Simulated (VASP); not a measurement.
# Li16HSe8 (a cell with a defect) in VASP: electric field gradients with PBE0

Aim: the electric field gradients of Li16HSe8 (a cell with a defect) with PBE0.

Everything below comes from runs of VASP 6.6.1. Logs are shortened: lines on timing, memory, paths and dates and some standing lists are left out, and cuts for length are marked.

## 1. The cell of the first run

The cell holds a defect, 25 atoms: a = 8.409 Å, b = 8.409 Å, c = 8.409 Å, α = 60.00°, β = 60.00°, γ = 60.00°.

## 2. Electric field gradients, PBE0, collinear spin

Contents of POSCAR:

```
Li16HSe8
1.0
    0.0000000000      5.9461587460      5.9461587460
    5.9461587460      0.0000000000      5.9461587460
    5.9461587460      5.9461587460      0.0000000000
Li Se H
16 8 1
Direct
    0.3810927289      0.3686925934      0.3696854476
    0.1309659812      0.1209202063      0.1219887676
    0.3783419556      0.3732678181      0.8823878752
    0.1361983064      0.1149389937      0.6245123544
    0.3783210710      0.8813033028      0.3743928701
    0.1362200272      0.6235155446      0.1159072827
    0.3821515330      0.8692729352      0.8703240198
    0.1239310904      0.6272584203      0.6282383082
    0.8919923881      0.3685157295      0.3695326716
    0.6385428900      0.1211073598      0.1221465612
    0.8843774157      0.3671657425      0.8759241172
    0.6370555750      0.1131059113      0.6250969731
    0.8843749863      0.8749676610      0.3681592574
    0.6370564150      0.6239874001      0.1141882703
    0.8909805659      0.8691006507      0.8701348199
    0.6318232662      0.6274451339      0.6284313989
    0.0113852269     -0.0055370643     -0.0045634764
    0.0067720025     -0.0012600519      0.4943594727
    0.0067986333      0.4933055856     -0.0002581032
    0.0079026775      0.4970290107      0.4979451575
    0.5091426450     -0.0030925523     -0.0019389968
    0.5119446502     -0.0009328235      0.4945889915
    0.5119680035      0.4935310962      0.0000632817
    0.5075510335      0.4974544952      0.4985711046
    0.3544873518      0.6507221222      0.6517981663
```

Contents of INCAR.step1:

```
PREC = Accurate
ENCUT = 520
ISMEAR = 0
SIGMA = 0.01
LREAL = Auto
LASPH = True
NELM = 150
ALGO = Normal
ISIF = 2
LWAVE = True
LCHARG = False
ISPIN = 2
MAGMOM = 0.01 0 0 0 0 0 0 0 0.01 0 0 0.01 0 0.01 0 0 0 0 0 0 0 0 0 0.08 0.22
LORBIT = 11
NUPDOWN = 1.0
GGA = PE
EDIFF = 1E-5
NBANDS = 70
LUSENCCL = False
```

Contents of INCAR.step2:

```
PREC = Accurate
ENCUT = 520
EDIFF = 1E-8
ISMEAR = 0
SIGMA = 0.01
LREAL = Auto
LASPH = True
NELM = 150
ALGO = Normal
ISIF = 2
LWAVE = False
LCHARG = False
ISPIN = 2
MAGMOM = 0.01 0 0 0 0 0 0 0 0.01 0 0 0.01 0 0.01 0 0 0 0 0 0 0 0 0 0.08 0.22
LORBIT = 11
NUPDOWN = 1.0
GGA = PE
LHFCALC = True
AEXX = 0.25
PRECFOCK = Fast
LEFG = True
ISTART = 1
NBANDS = 70
LUSENCCL = False
```

Contents of KPOINTS:

```
regular mesh
0
Gamma
  1 1 1
```

Potentials or basis: VASP PAW PBE potentials, release 64 (Li_sv, Se, H).

Started as:

```sh
$ cat potpaw_PBE.64/Li_sv/POTCAR potpaw_PBE.64/Se/POTCAR potpaw_PBE.64/H/POTCAR > POTCAR
$ cp INCAR.step1 INCAR
$ mpirun -np 1 vasp_std > vasp.out
$ cp INCAR.step2 INCAR
$ mpirun -np 1 vasp_std > vasp.out
```

OUTCAR:

```text
PREC = Accurate
   ENCUT = 520
   EDIFF = 1E-8
   ISMEAR = 0
   LREAL = Auto
   LASPH = True
   NELM = 150
   ISIF = 2
   ISPIN = 2
   LORBIT = 11
   NUPDOWN = 1.0
   GGA = PE
   LHFCALC = True
   AEXX = 0.25
   PRECFOCK = Fast
   ISTART = 1

 ion  position               nearest neighbor table
   1  0.381  0.369  0.370-  23 2.54  22 2.54  20 2.56  24 2.64
   2  0.131  0.121  0.122-  18 2.56  19 2.56  17 2.56  21 2.60
   3  0.378  0.373  0.882-  19 2.55  23 2.55  21 2.59  24 2.64
   4  0.136  0.115  0.625-  17 2.55  22 2.58  18 2.58  20 2.62
   5  0.378  0.881  0.374-  18 2.55  22 2.55  21 2.58  24 2.64
   6  0.136  0.624  0.116-  17 2.55  23 2.58  19 2.58  20 2.62
[... 8 lines left out ...]
  15  0.891  0.869  0.870-  17 2.55  18 2.58  19 2.58  21 2.62
  16  0.632  0.627  0.628-  22 2.55  23 2.55  20 2.58  24 2.64
  17  0.011  0.994  0.995-   7 2.55   4 2.55   6 2.55  15 2.55   2 2.56  11 2.56  13 2.56  10 2.56
[... 11 lines left out ...]
  23  0.512  0.494  0.000-   1 2.54  14 2.54   3 2.55  16 2.55  11 2.56  10 2.56   7 2.58   6 2.58

  24  0.508  0.497  0.499-  25 1.82   8 2.63   3 2.64   5 2.64   1 2.64  16 2.64  12 2.64  14 2.64
                             9 2.64
  25  0.354  0.651  0.652-  24 1.82

  LATTYP: Found a face centered cubic cell.
 ALAT       =    11.8923174920

  Lattice vectors:

 A1 = (   0.0000000000,   5.9461587460,   5.9461587460)
 A2 = (   5.9461587460,   0.0000000000,   5.9461587460)
 A3 = (   5.9461587460,   5.9461587460,   0.0000000000)

Analysis of symmetry for initial positions (statically):
=====================================================================
 Subroutine PRICEL returns:
 Original cell was already a primitive cell.

 Routine SETGRP: Setting up the symmetry group for a
 face centered cubic supercell.

 Subroutine GETGRP returns: Found  1 space group operations
 (whereof  1 operations were pure point group operations)
 out of a pool of 48 trial point group operations.

The static configuration has the point symmetry C_1 .

Analysis of symmetry for dynamics (positions and initial velocities):
=====================================================================
 Subroutine PRICEL returns:
 Original cell was already a primitive cell.

 Routine SETGRP: Setting up the symmetry group for a
 face centered cubic supercell.

 Subroutine GETGRP returns: Found  1 space group operations
 (whereof  1 operations were pure point group operations)
 out of a pool of 48 trial point group operations.

The dynamic configuration has the point symmetry C_1 .

Analysis of structural, dynamic, and magnetic symmetry:
=====================================================================
 Subroutine PRICEL returns:
 Original cell was already a primitive cell.

 Routine SETGRP: Setting up the symmetry group for a
 face centered cubic supercell.

 Subroutine GETGRP returns: Found  1 space group operations
 (whereof  1 operations were pure point group operations)
 out of a pool of 48 trial point group operations.

The overall configuration has the point symmetry C_1 .

 Subroutine INISYM returns: Found  1 space group operations
 (whereof  1 operations are pure point group operations),
 and found     1 'primitive' translations

----------------------------------------------------------------------------------------

                                     Primitive cell

  volume of cell :     420.4743

  direct lattice vectors                    reciprocal lattice vectors
     0.000000000  5.946158746  5.946158746    -0.084087900  0.084087900  0.084087900
     5.946158746  0.000000000  5.946158746     0.084087900 -0.084087900  0.084087900
     5.946158746  5.946158746  0.000000000     0.084087900  0.084087900 -0.084087900

  length of vectors
     8.409138343  8.409138343  8.409138343     0.145644515  0.145644515  0.145644515

  position of ions in fractional coordinates (direct lattice)
     0.381092729  0.368692593  0.369685448
     0.130965981  0.120920206  0.121988768
     0.378341956  0.373267818  0.882387875
     0.136198306  0.114938994  0.624512354
     0.378321071  0.881303303  0.374392870
     0.136220027  0.623515545  0.115907283
[... 17 lines left out ...]
     0.507551034  0.497454495  0.498571105
     0.354487352  0.650722122  0.651798166

  ion indices of the primitive-cell ions
[... 111 lines left out ...]
   LEPSILON=     F    determine dielectric tensor
   LRPA    =     F    only Hartree local field effects (RPA)
 spin polarized calculation
 Gauss-broadening in eV      SIGMA  =   0.01
  energy-cutoff  :      520.00
  volume of cell :      420.47
 maximum number of plane-waves:     11311
 NGX is ok and might be reduce to    64
  NGX = 32; NGY = 32; NGZ = 32

 number of electron      96.9999994 magnetization       1.0000000

 Free energy of the ion-electron system (eV)
  ---------------------------------------------------
  ext. energy  EPLUGINS =         0.00000000
  ---------------------------------------------------
  free energy    TOTEN  =      -106.39564640 eV

  energy without entropy =     -106.39564640  energy(sigma->0) =     -106.39564640

 E-fermi :   0.3334     XC(G=0):  -6.6030

 val. band max:        1.1913954833   @ k =   0.0000   0.0000   0.0000
 cond. band min:       3.8847737742   @ k =   0.0000   0.0000   0.0000
 fundamental gap:      2.6933782909
 Fermi energy:         1.3625089624

 spin component 1

 k-point     1 :       0.0000    0.0000    0.0000
  band No.  band energies     occupation
      1     -47.7498      1.00000
      2     -47.7450      1.00000
      3     -47.7449      1.00000
      4     -47.7411      1.00000
      5     -47.7086      1.00000
      6     -47.7014      1.00000
[... 52 lines left out ...]
     59       7.6646      0.00000
     60       7.7278      0.00000
 Fermi energy:         0.3333904208

 spin component 2

 k-point     1 :       0.0000    0.0000    0.0000
  band No.  band energies     occupation
      1     -47.7472      1.00000
      2     -47.7425      1.00000
      3     -47.7425      1.00000
      4     -47.7387      1.00000
      5     -47.7026      1.00000
      6     -47.6945      1.00000
[... 52 lines left out ...]
     59       7.7098      0.00000
     60       7.7426      0.00000
 [bands above 60 left out]

------------------------ aborting loop because EDIFF is reached ----------------------------------------

  FORCE on cell =-STRESS in cart. coord.  units (eV):
  Direction    XX          YY          ZZ          XY          YZ          ZX
  --------------------------------------------------------------------------------------
  -------------------------------------------------------------------------------------
  Total        6.8373613      7.9834399      7.9796315     -0.0314830     -0.0194553     -0.0290392
  in kB       26.0531125     30.4201358     30.4056242     -0.1199631     -0.0741325     -0.1106512
  external PRESSURE =      28.9596242 kB  Pullay stress =       0.0000000 kB

 VOLUME and BASIS-vectors are now :
 -----------------------------------------------------------------------------
  energy-cutoff  :      520.00
  volume of cell :      420.47
      direct lattice vectors                 reciprocal lattice vectors
     0.000000000  5.946158746  5.946158746    -0.084087900  0.084087900  0.084087900
     5.946158746  0.000000000  5.946158746     0.084087900 -0.084087900  0.084087900
     5.946158746  5.946158746  0.000000000     0.084087900  0.084087900 -0.084087900

 POSITION                                       TOTAL-FORCE (eV/Angst)
 -----------------------------------------------------------------------------------
      4.39051      4.46425      4.45834         0.015663      0.007830      0.008276
      1.44438      1.50411      1.49776        -0.004802      0.007234      0.007337
      7.46633      7.49650      4.46919        -0.004481     -0.015416      0.012780
      4.39690      4.52331      1.49330         0.004170     -0.008440      0.007617
      7.46657      4.47576      7.48993        -0.005064      0.012628     -0.015832
      4.39673      1.49919      4.51751         0.004122      0.008023     -0.009509
[... 17 lines left out ...]
      5.92253      5.98256      5.97592        -0.111969      0.002296      0.004439
      7.74499      5.98353      5.97714         0.033784      0.000777      0.000568
 -----------------------------------------------------------------------------------
    total drift:                               -0.013344     -0.000454      0.007813

  FREE ENERGIE OF THE ION-ELECTRON SYSTEM (eV)
  ---------------------------------------------------
  free  energy   TOTEN  =      -106.3956464006 eV

  energy  without entropy=     -106.3956464006  energy(sigma->0) =     -106.39564640

 Electric field gradients (V/A^2)
---------------------------------------------------------------------
 ion       V_xx      V_yy      V_zz      V_xy      V_xz      V_yz
---------------------------------------------------------------------
   1      -0.045     0.021     0.023     0.462     0.462     0.120
   2      -0.060     0.029     0.031     0.058     0.058    -0.034
   3       0.035    -0.026    -0.010     0.462    -0.465    -0.222
   4       0.026    -0.021    -0.005     0.006    -0.006     0.027
   5       0.035    -0.008    -0.027    -0.466     0.464    -0.222
   6       0.025    -0.004    -0.021    -0.007     0.008     0.028
[... 17 lines left out ...]
  24     330.584  -165.279  -165.305     0.416     0.518    -0.007
  25       0.079    -0.040    -0.040     0.001     0.002     0.000
---------------------------------------------------------------------

 Electric field gradients after diagonalization (V/A^2)
 (convention: |V_zz| > |V_xx| > |V_yy|)
----------------------------------------------------------------------
 ion       V_xx      V_yy      V_zz     asymmetry (V_yy - V_xx)/ V_zz
----------------------------------------------------------------------
   1      -0.611    -0.098     0.709       0.724
   2       0.065     0.054    -0.118       0.091
   3      -0.541    -0.240     0.781       0.385
   4       0.027     0.015    -0.042       0.298
   5      -0.544    -0.239     0.783       0.389
   6       0.027     0.016    -0.043       0.245
[... 17 lines left out ...]
  24    -165.307  -165.278   330.585       0.000
  25      -0.040    -0.040     0.080       0.006
----------------------------------------------------------------------

           NMR quadrupolar parameters

 Cq : quadrupolar parameter    Cq=e*Q*V_zz/h
 eta: asymmetry parameters     (V_yy - V_xx)/ V_zz
 Q  : nuclear electric quadrupole moment in mb (millibarn)
----------------------------------------------------------------------
 ion       Cq(MHz)       eta       Q (mb)
----------------------------------------------------------------------
   1       0.002       0.724       1.000
   2      -0.000       0.091       1.000
   3       0.002       0.385       1.000
   4      -0.000       0.298       1.000
   5       0.002       0.389       1.000
   6      -0.000       0.245       1.000
[... 17 lines left out ...]
  24       0.799       0.000       1.000
  25       0.000       0.006       1.000
----------------------------------------------------------------------

 total charge

# of ion       s       p       d       tot
------------------------------------------
    1        2.013   0.061   0.000   2.074
    2        2.013   0.061   0.000   2.074
    3        2.012   0.060   0.000   2.072
    4        2.012   0.059   0.000   2.072
    5        2.012   0.060   0.000   2.072
    6        2.012   0.059   0.000   2.072
[... 17 lines left out ...]
   24        1.445   2.525   0.021   3.991
   25        0.462   0.013   0.000   0.476
--------------------------------------------------
tot         43.987  21.933   0.029  65.950

 magnetization (x)

# of ion       s       p       d       tot
------------------------------------------
    1        0.001   0.003   0.000   0.004
    2        0.000   0.000   0.000   0.000
    3       -0.000   0.002   0.000   0.002
    4       -0.000   0.000   0.000   0.000
    5       -0.000   0.002   0.000   0.002
    6       -0.000   0.000   0.000   0.000
[... 17 lines left out ...]
   24        0.028   0.130   0.010   0.168
   25        0.120   0.002   0.000   0.123
--------------------------------------------------
tot          0.170   0.135   0.017   0.323
```

Run time: 4.2 min. Hardware: 1 × NVIDIA H100 80GB with 1 thread of AMD EPYC 7R13 (Zen 3), shared host; peak memory 1.6 GiB.

What came out:

```
Free energy                                           : -106.3956 eV
Largest force                                         : 0.112 eV/Å
Net moment                                            : 1.00 μB per cell
Site moments                                          : Li +0.00; Se +0.00, +0.17 (each value once); H +0.12 μB
Largest electric field gradient by atom               : Li +0.7, -0.1, +0.8, -0.0 (each value once); Se +5.6, -4.5, +6.0, +330.6 (each value once); H +0.1 V/Å²
Valence electrons inside the program's atomic spheres : Li 2.07; Se 4.05, 4.04, 3.99 (each value once); H 0.48
```

Forces on the atoms (eV/Å):
```
Li   0.016  0.008  0.008
Li  -0.005  0.007  0.007
Li  -0.004 -0.015  0.013
Li   0.004 -0.008  0.008
Li  -0.005  0.013 -0.016
Li   0.004  0.008 -0.010
Li   0.003  0.007  0.007
Li  -0.005  0.015  0.015
Li   0.015 -0.007 -0.006
Li  -0.006 -0.010 -0.011
Li  -0.004 -0.008  0.009
Li   0.015 -0.009  0.007
Li  -0.005  0.009 -0.010
Li   0.016  0.008 -0.009
Li   0.005 -0.008 -0.008
Li  -0.002 -0.016 -0.017
Se  -0.007  0.001  0.003
Se   0.016 -0.011  0.002
Se   0.020 -0.002 -0.016
Se  -0.009  0.006  0.005
Se  -0.011 -0.004  0.001
Se   0.012  0.003  0.009
Se   0.016  0.010  0.004
Se  -0.112  0.002  0.004
H    0.034  0.001  0.001
```

Electric field gradients, principal values (V/Å²):
```csv
atom,least,middle,greatest (by size)
1 Li,-0.098,-0.611,0.709
2 Li,0.054,0.065,-0.118
3 Li,-0.240,-0.541,0.781
4 Li,0.015,0.027,-0.042
5 Li,-0.239,-0.544,0.783
6 Li,0.016,0.027,-0.043
7 Li,0.011,0.030,-0.041
8 Li,-0.242,-0.537,0.779
9 Li,-0.093,-0.609,0.702
10 Li,0.054,0.072,-0.126
11 Li,0.049,0.071,-0.120
12 Li,-0.095,-0.614,0.709
13 Li,0.049,0.073,-0.121
14 Li,-0.095,-0.613,0.708
15 Li,0.019,0.022,-0.041
16 Li,-0.237,-0.550,0.788
17 Se,-2.759,-2.799,5.559
18 Se,0.583,3.898,-4.481
19 Se,0.599,3.908,-4.507
20 Se,-2.895,-3.072,5.967
21 Se,-2.887,-3.099,5.985
22 Se,0.615,3.887,-4.502
23 Se,0.609,3.872,-4.481
24 Se,-165.278,-165.307,330.585
25 H,-0.040,-0.040,0.080
```

Caveat: the k points lie up to 0.92 Å⁻¹ apart; the cutoff is under 1.25 times the usual one of these potentials, so pressure, stress and relaxed cells hold a basis-set (Pulay) error; without QUAD_EFG the Cq values of the log hold for a quadrupole moment of 1 mb, not for the nuclei; the PAW data sets were made with another functional, which shifts forces and pressure a little; the total moment is fixed, so each spin has its own Fermi level.
